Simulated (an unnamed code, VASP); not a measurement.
# Si3N4 (Nierite): VASP beside the unnamed code

Aim: how closely do two programs agree when they are given the same cell, functional and k mesh?

Program: the unnamed code. Level of theory: plane waves, with VASP 6.6.1 beside it; single point at LDA. Results are calculated unless marked as measured.

## (1) The structure

The structure is trigonal, space group P31c (No. 159). Conventional cell: a = 7.765 Å, b = 7.765 Å, c = 5.628 Å, α = 90.00°, β = 90.00°, γ = 120.00°. Si has 4 N at 1.71 to 1.93 Å nearest. Nearest to Si lie 4 N at 1.64 to 1.82 Å. N has 3 Si at 1.71 to 1.93 Å nearest. N has 3 Si at 1.64 to 1.82 Å nearest. N has 3 Si at 1.74 Å nearest. Nearest to N lie 3 Si at 1.72 Å. Farther neighbours and most contacts between anions are not listed.

Structure file:

```cif
data_structure
_symmetry_space_group_name_H-M 'P31c'
_symmetry_Int_Tables_number 159
_cell_length_a 7.7650
_cell_length_b 7.7650
_cell_length_c 5.6275
_cell_angle_alpha 90.000
_cell_angle_beta 90.000
_cell_angle_gamma 120.000
_cell_volume 293.85
loop_
_atom_site_label
_atom_site_type_symbol
_atom_site_symmetry_multiplicity
_atom_site_Wyckoff_symbol
_atom_site_fract_x
_atom_site_fract_y
_atom_site_fract_z
_atom_site_occupancy
Si1 Si 6 c 0.83420 0.08620 0.48320 1
Si2 Si 6 c 0.48940 0.57090 0.69040 1
N1 N 6 c 0.69080 0.04540 0.73000 1
N2 N 6 c 0.65120 0.61290 0.47800 1
N3 N 2 b 0.66667 0.33333 0.13400 1
N4 N 2 a 0.00000 0.00000 0.47100 1
```

## (2) VASP: single point, LDA

With cell and atoms fixed, the geometry can't cause a difference; cores, projectors, grids and the points listed under the comparison can.

Lines of VASP's logs that name or quote its potential files are left out.

The input, INCAR:

```
SYSTEM = Si3N4
PREC = Accurate
ENCUT = 520
EDIFF = 1E-07
NELM = 100
ISMEAR = 0
SIGMA = 0.01
LREAL = Auto
ALGO = Fast
GGA = CA
LORBIT = 11
LWAVE = .FALSE.
LCHARG = .FALSE.
NCORE = 8
```

The input, POSCAR:

```
Si3N4
1.0
    7.7650000000      0.0000000000      0.0000000000
   -3.8825000000      6.7246872604      0.0000000000
    0.0000000000      0.0000000000      5.6275000000
Si N
12 16
Direct
    0.8342000000      0.0862000000      0.4832000000
    0.9138000000      0.7480000000      0.4832000000
    0.2520000000      0.1658000000      0.4832000000
    0.0862000000      0.8342000000      0.9832000000
    0.7480000000      0.9138000000      0.9832000000
    0.1658000000      0.2520000000      0.9832000000
    0.4894000000      0.5709000000      0.6904000000
    0.4291000000      0.9185000000      0.6904000000
    0.0815000000      0.5106000000      0.6904000000
    0.5709000000      0.4894000000      0.1904000000
    0.9185000000      0.4291000000      0.1904000000
    0.5106000000      0.0815000000      0.1904000000
    0.6908000000      0.0454000000      0.7300000000
    0.9546000000      0.6454000000      0.7300000000
    0.3546000000      0.3092000000      0.7300000000
    0.0454000000      0.6908000000      0.2300000000
    0.6454000000      0.9546000000      0.2300000000
    0.3092000000      0.3546000000      0.2300000000
    0.6512000000      0.6129000000      0.4780000000
    0.3871000000      0.0383000000      0.4780000000
    0.9617000000      0.3488000000      0.4780000000
    0.6129000000      0.6512000000      0.9780000000
    0.0383000000      0.3871000000      0.9780000000
    0.3488000000      0.9617000000      0.9780000000
    0.6666666667      0.3333333333      0.1340000000
    0.3333333333      0.6666666667      0.6340000000
    0.0000000000      0.0000000000      0.4710000000
    0.0000000000      0.0000000000      0.9710000000
```

The input, KPOINTS:

```
Automatic mesh
0
Gamma
3 3 4
0 0 0
```

PAW data sets: Si and N (PBE family, release 64).

Launch:

```sh
$ mpirun -np 8 vasp_std
```

Numbers of over 12 decimals in the logs are rounded to 6 here.

Log:

```text
[banner, memory and clock lines left out]
running    8 mpi-ranks, on    1 nodes
 distrk:  each k-point on    8 cores,    1 groups
 distr:  one band on    8 cores,    1 groups

 POSCAR found type information on POSCAR SiN
 POSCAR found :  2 types and      28 ions
|                                                                             |
|           W    W    AA    RRRRR   N    N  II  N    N   GGGG   !!!           |
|           W    W   A  A   R    R  NN   N  II  NN   N  G    G  !!!           |
|           W    W  A    A  R    R  N N  N  II  N N  N  G       !!!           |
|           W WW W  AAAAAA  RRRRR   N  N N  II  N  N N  G  GGG   !            |
|           WW  WW  A    A  R   R   N   NN  II  N   NN  G    G                |
|           W    W  A    A  R    R  N    N  II  N    N   GGGG   !!!           |
|                                                                             |
|     For optimal performance we recommend to set                             |
|       NCORE = 2 up to number-of-cores-per-socket                            |
|     NCORE specifies how many cores store one orbital (NPAR=cpu/NCORE).      |
|     This setting can greatly improve the performance of VASP for DFT.       |
|     The default, NCORE=1 might be grossly inefficient on modern             |
|     multi-core architectures or massively parallel machines. Do your        |
|     Unfortunately you need to use the default for GW and RPA                |
|     calculations (for HF NCORE is supported but not extensively tested      |
|     yet).                                                                   |
|                                                                             |

|                                                                             |
|               ----> ADVICE to this user running VASP <----                  |
|                                                                             |
|     You enforced a specific xc type in the INCAR file but a different       |
|     [... a line on the potential file left out ...]
|     I HOPE YOU KNOW WHAT YOU ARE DOING!                                     |
|                                                                             |

 LDA part: xc-table for (Slater(with rela. corr.)+CA(PZ))
 , standard interpolation
 POSCAR, INCAR and KPOINTS ok, starting setup
 FFT: planning ... GRIDC
 FFT: planning ... GRID_SOFT
 FFT: planning ... GRID
 WAVECAR not read
 entering main loop
       N       E                     dE             d eps       ncg     rms          rms(c)
DAV:   1     0.588157045300E+03    0.58816E+03   -0.63537E+04  1580   0.150E+03
DAV:   2    -0.225306495385E+03   -0.81346E+03   -0.78792E+03  1986   0.304E+02
DAV:   3    -0.277327717214E+03   -0.52021E+02   -0.51663E+02  1880   0.832E+01
DAV:   4    -0.278539101813E+03   -0.12114E+01   -0.12076E+01  2000   0.128E+01
DAV:   5    -0.278563295529E+03   -0.24194E-01   -0.24161E-01  1856   0.185E+00    0.379E+01
RMM:   6    -0.245394613544E+03    0.33169E+02   -0.11639E+02  1638   0.315E+01    0.169E+01
RMM:   7    -0.246590392679E+03   -0.11958E+01   -0.31427E+01  1830   0.184E+01    0.841E+00
RMM:   8    -0.246107372450E+03    0.48302E+00   -0.23776E+00  1783   0.629E+00    0.287E+00
RMM:   9    -0.246124270883E+03   -0.16898E-01   -0.57102E-01  1882   0.277E+00    0.118E+00
RMM:  10    -0.246100465860E+03    0.23805E-01   -0.37186E-01  1965   0.192E+00    0.407E-01
RMM:  11    -0.246105745748E+03   -0.52799E-02   -0.64352E-02  2057   0.748E-01    0.438E-01
RMM:  12    -0.246106300974E+03   -0.55523E-03   -0.50426E-02  1868   0.666E-01    0.288E-01
RMM:  13    -0.246103260290E+03    0.30407E-02   -0.75844E-03  1876   0.405E-01    0.989E-02
RMM:  14    -0.246103239263E+03    0.21027E-04   -0.26636E-03  1883   0.148E-01    0.282E-02
RMM:  15    -0.246103291984E+03   -0.52721E-04   -0.53318E-04  2036   0.735E-02    0.327E-02
RMM:  16    -0.246103275137E+03    0.16846E-04   -0.67242E-05  1886   0.321E-02    0.123E-02
RMM:  17    -0.246103274659E+03    0.47799E-06   -0.17341E-05  1924   0.147E-02    0.578E-03
RMM:  18    -0.246103275981E+03   -0.13221E-05   -0.50447E-06  2050   0.703E-03    0.895E-03
RMM:  19    -0.246103274720E+03    0.12619E-05   -0.27862E-06  1879   0.542E-03    0.304E-03
RMM:  20    -0.246103274628E+03    0.91972E-07   -0.14358E-06  1869   0.353E-03    0.260E-03
RMM:  21    -0.246103274646E+03   -0.18024E-07   -0.16140E-07  1257   0.149E-03
   1 F= -.24610327E+03 E0= -.24610327E+03  d E =-.342866E-27
```

OUTCAR, selected parts (step 2):

```text
ion  position               nearest neighbor table
   1  0.834  0.086  0.483-  13 1.71  27 1.72  21 1.77  17 1.93  11 2.91   8 2.98   3 2.98   2 2.98
                            12 2.99   5 3.04   5 3.04   9 3.09
   2  0.914  0.748  0.483-  14 1.71  27 1.72  19 1.77  16 1.93  10 2.91   9 2.98   1 2.98   3 2.98
                            11 2.99   4 3.04   4 3.04   7 3.09
   3  0.252  0.166  0.483-  15 1.71  27 1.72  20 1.77  18 1.93  12 2.91   7 2.98   1 2.98   2 2.98
                            10 2.99   6 3.04   6 3.04   8 3.09
   4  0.086  0.834  0.983-  16 1.71  28 1.72  24 1.77  14 1.93   8 2.91  11 2.98   5 2.98   6 2.98
                             9 2.99   2 3.04   2 3.04  12 3.09
   5  0.748  0.914  0.983-  17 1.71  28 1.72  22 1.77  13 1.93   7 2.91  12 2.98   4 2.98   6 2.98
                             8 2.99   1 3.04   1 3.04  10 3.09
   6  0.166  0.252  0.983-  18 1.71  28 1.72  23 1.77  15 1.93   9 2.91  10 2.98   5 2.98   4 2.98
                             7 2.99   3 3.04   3 3.04  11 3.09
   7  0.489  0.571  0.690-  19 1.64  26 1.74  15 1.77  22 1.82   5 2.91   9 2.96   8 2.96   3 2.98
                             6 2.99  10 3.02  10 3.02   2 3.09
   8  0.429  0.919  0.690-  20 1.64  26 1.74  13 1.77  24 1.82   4 2.91   7 2.96   9 2.96   1 2.98
                             5 2.99  12 3.02  12 3.02   3 3.09
   9  0.081  0.511  0.690-  21 1.64  26 1.74  14 1.77  23 1.82   6 2.91   7 2.96   8 2.96   2 2.98
                             4 2.99  11 3.02  11 3.02   1 3.09
  10  0.571  0.489  0.190-  22 1.64  25 1.74  18 1.77  19 1.82   2 2.91  11 2.96  12 2.96   6 2.98
                             3 2.99   7 3.02   7 3.02   5 3.09
  11  0.919  0.429  0.190-  23 1.64  25 1.74  16 1.77  21 1.82   1 2.91  10 2.96  12 2.96   4 2.98
                             2 2.99   9 3.02   9 3.02   6 3.09
  12  0.511  0.081  0.190-  24 1.64  25 1.74  17 1.77  20 1.82   3 2.91  11 2.96  10 2.96   5 2.98
                             1 2.99   8 3.02   8 3.02   4 3.09
  13  0.691  0.045  0.730-   1 1.71   8 1.77   5 1.93
  14  0.955  0.645  0.730-   2 1.71   9 1.77   4 1.93
  15  0.355  0.309  0.730-   3 1.71   7 1.77   6 1.93
  16  0.045  0.691  0.230-   4 1.71  11 1.77   2 1.93
  17  0.645  0.955  0.230-   5 1.71  12 1.77   1 1.93
  18  0.309  0.355  0.230-   6 1.71  10 1.77   3 1.93
  19  0.651  0.613  0.478-   7 1.64   2 1.77  10 1.82
  20  0.387  0.038  0.478-   8 1.64   3 1.77  12 1.82
  21  0.962  0.349  0.478-   9 1.64   1 1.77  11 1.82
  22  0.613  0.651  0.978-  10 1.64   5 1.77   7 1.82
  23  0.038  0.387  0.978-  11 1.64   6 1.77   9 1.82
  24  0.349  0.962  0.978-  12 1.64   4 1.77   8 1.82
  25  0.667  0.333  0.134-  11 1.74  12 1.74  10 1.74
  26  0.333  0.667  0.634-   8 1.74   9 1.74   7 1.74
  27  0.000  0.000  0.471-   1 1.72   3 1.72   2 1.72
  28  0.000  0.000  0.971-   5 1.72   4 1.72   6 1.72

  LATTYP: Found a hexagonal cell.
 ALAT       =     7.7650000000
 C/A-ratio  =     0.7247263361

 Subroutine GETGRP returns: Found  6 space group operations
 (whereof  3 operations were pure point group operations)

The static configuration has the point symmetry C_3 .
 The point group associated with its full space group is C_3v.

 Found     10 irreducible k-points:

   k-points           NKPTS =     10   k-points in BZ     NKDIM =     10   number of bands    NBANDS=     79

   dimension x,y,z NGX =    60 NGY =   60 NGZ =   42
   dimension x,y,z NGXF=   120 NGYF=  120 NGZF=   84

   ENCUT  =  520.0 eV  38.22 Ry    6.18 a.u.  14.44 14.44 10.46*2*pi/ulx,y,z

   NELECT =     128.0000    total number of electrons

 k-points in reciprocal lattice and weights: Automatic mesh
   0.00000000  0.00000000  0.00000000       0.028
   0.33333333  0.00000000  0.00000000       0.167
   0.33333333  0.33333333  0.00000000       0.056
   0.00000000  0.00000000  0.25000000       0.056
   0.33333333  0.00000000  0.25000000       0.333
   0.33333333  0.33333333  0.25000000       0.056
  -0.33333333 -0.33333333  0.25000000       0.056
   0.00000000  0.00000000  0.50000000       0.028
   0.33333333  0.00000000  0.50000000       0.167
   0.33333333  0.33333333  0.50000000       0.056

 average (electrostatic) potential at core
       1 -82.3129       2 -82.3129       3 -82.3129       4 -82.3129       5 -82.3129
       6 -82.3129       7 -81.9679       8 -81.9679       9 -81.9679      10 -81.9679
      11 -81.9679      12 -81.9679      13 -60.8552      14 -60.8552      15 -60.8552
      16 -60.8552      17 -60.8552      18 -60.8552      19 -60.8223      20 -60.8223
      21 -60.8223      22 -60.8223      23 -60.8223      24 -60.8223      25 -60.9219
      26 -60.9219      27 -61.5219      28 -61.5219

 E-fermi :   6.1149

 k-point     1 :       0.0000    0.0000    0.0000
  band No.  band energies     occupation
    ...
     60       5.6043      2.00000
     61       5.6203      2.00000
     62       5.6203      2.00000
     63       5.9411      2.00000
     64       6.0411      2.00000
     65      10.0534      0.00000
     66      10.0534      0.00000
     67      10.5046      0.00000
     68      10.8825      0.00000
     69      10.8825      0.00000
    ...

 k-point     2 :       0.3333    0.0000    0.0000
  band No.  band energies     occupation
    ...
     60       5.5317      2.00000
     61       5.5867      2.00000
     62       5.6762      2.00000
     63       5.7668      2.00000
     64       5.8399      2.00000
     65      10.2181      0.00000
     66      10.4070      0.00000
     67      10.9235      0.00000
     68      11.0387      0.00000
     69      11.1366      0.00000
    ...

 k-point     3 :       0.3333    0.3333    0.0000
  band No.  band energies     occupation
    ...
     60       5.4480      2.00000
     61       5.4480      2.00000
     62       5.6418      2.00000
     63       5.6418      2.00000
     64       5.7698      2.00000
     65      10.4850      0.00000
     66      10.4850      0.00000
     67      10.9804      0.00000
     68      11.3258      0.00000
     69      11.3258      0.00000
    ...

  Total      -11.2775470    -11.2775470     -6.1181351      0.0000000      0.0000000     -0.0000000
  in kB      -61.4888222    -61.4888222    -33.3580448      0.0000000      0.0000000     -0.0000000
  external PRESSURE =     -52.1118964 kB  Pullay stress =       0.0000000 kB

  energy-cutoff  :      520.00
  volume of cell :      293.85
      direct lattice vectors                 reciprocal lattice vectors
     7.765000000  0.000000000  0.000000000     0.128783001  0.074352900  0.000000000
    -3.882500000  6.724687260  0.000000000     0.000000000  0.148705800  0.000000000
     0.000000000  0.000000000  5.627500000     0.000000000  0.000000000  0.177698801

 POSITION                                       TOTAL-FORCE (eV/Angst)
 -----------------------------------------------------------------------------------
      6.14289      0.57967      2.71921        -1.732376      0.107923     -0.988158
      4.19155      5.03007      2.71921         0.772724     -1.554243     -0.988158
      1.31306      1.11495      2.71921         0.959652      1.446320     -0.988158
     -2.56944      5.60973      5.53296         0.959652     -1.446320     -0.988158
      2.26039      6.14502      5.53296        -1.732376     -0.107923     -0.988158
      0.30905      1.69462      5.53296         0.772724      1.554243     -0.988158
      1.58367      3.83912      3.88523        -0.015496     -1.349867      2.129409
     -0.23411      6.17663      3.88523         1.176767      0.661514      2.129409
     -1.34956      3.43363      3.88523        -1.161271      0.688354      2.129409
      2.53294      3.29106      1.07148        -1.161271     -0.688354      2.129409
      5.46617      2.88556      1.07148        -0.015496      1.349867      2.129409
      3.64839      0.54806      1.07148         1.176767     -0.661514      2.129409
      5.18780      0.30530      4.10807         1.239056     -3.751648      2.021354
      4.90670      4.34011      4.10807         2.629494      2.948878      2.021354
      1.55300      2.07927      4.10807        -3.868551      0.802770      2.021354
     -2.32950      4.64541      1.29432        -3.868551     -0.802770      2.021354
      1.30530      6.41939      1.29432         1.239056      3.751648      2.021354
      1.02420      2.38457      1.29432         2.629494     -2.948878      2.021354
      2.67698      4.12156      2.68995         2.339318      0.728519     -3.634655
      2.85713      0.25756      2.68995        -1.800575      1.661649     -3.634655
      6.11338      2.34557      2.68995        -0.538743     -2.390168     -3.634655
      2.23088      4.37912      5.50370        -0.538743      2.390168     -3.634655
     -1.20552      2.60313      5.50370         2.339318     -0.728519     -3.634655
     -1.02537      6.46713      5.50370        -1.800575     -1.661649     -3.634655
      3.88250      2.24156      0.75409        -0.000000      0.000000      1.051383
     -0.00000      4.48312      3.56784        -0.000000      0.000000      1.051383
      0.00000      0.00000      2.65055        -0.000000      0.000000      0.364765
      0.00000      0.00000      5.46430        -0.000000      0.000000      0.364765
 -----------------------------------------------------------------------------------
    total drift:                               -0.000002     -0.000004      0.011117

  FREE ENERGIE OF THE ION-ELECTRON SYSTEM (eV)
  ---------------------------------------------------
  free  energy   TOTEN  =      -246.1032746456 eV

  energy  without entropy=     -246.1032746456  energy(sigma->0) =     -246.10327465

 total charge
# of ion       s       p       d       tot
------------------------------------------
    1        0.676   0.941   0.000   1.617
    2        0.676   0.941   0.000   1.617
    3        0.676   0.941   0.000   1.617
    4        0.676   0.941   0.000   1.617
    5        0.676   0.941   0.000   1.617
    6        0.676   0.941   0.000   1.617
    7        0.678   0.973   0.000   1.651
    8        0.678   0.973   0.000   1.651
    9        0.678   0.973   0.000   1.651
   10        0.678   0.973   0.000   1.651
   11        0.678   0.973   0.000   1.651
   12        0.678   0.973   0.000   1.651
   13        1.229   2.601   0.000   3.829
   14        1.229   2.601   0.000   3.829
   15        1.229   2.601   0.000   3.829
   16        1.229   2.601   0.000   3.829
   17        1.229   2.601   0.000   3.829
   18        1.229   2.601   0.000   3.829
   19        1.208   2.712   0.000   3.921
   20        1.208   2.712   0.000   3.921
   21        1.208   2.712   0.000   3.921
   22        1.208   2.712   0.000   3.921
   23        1.208   2.712   0.000   3.921
   24        1.208   2.712   0.000   3.921
   25        1.215   2.692   0.000   3.907
   26        1.215   2.692   0.000   3.907
   27        1.212   2.730   0.000   3.942
   28        1.212   2.730   0.000   3.942
--------------------------------------------------
tot         27.602  54.205   0.000  81.807

[... 3 further parts left out ...]
```

The run ends at a pressure of -5.21 GPa, with forces up to 4.4 eV/Å.

(Continued in part 2 of 2.)

[Lines on the potential files, build, host, timing and source positions are cut from VASP's logs without a mark.]

[Logs are printed without paths, hosts, clocks, repeated set-up lines and the standing remarks that a program may print on its own settings, such as how far it seeks lower states.]

[Hosts, paths, dates, database ids (printed as entryN), source tags and the programs' standing remarks are cut or masked in the printed files.]
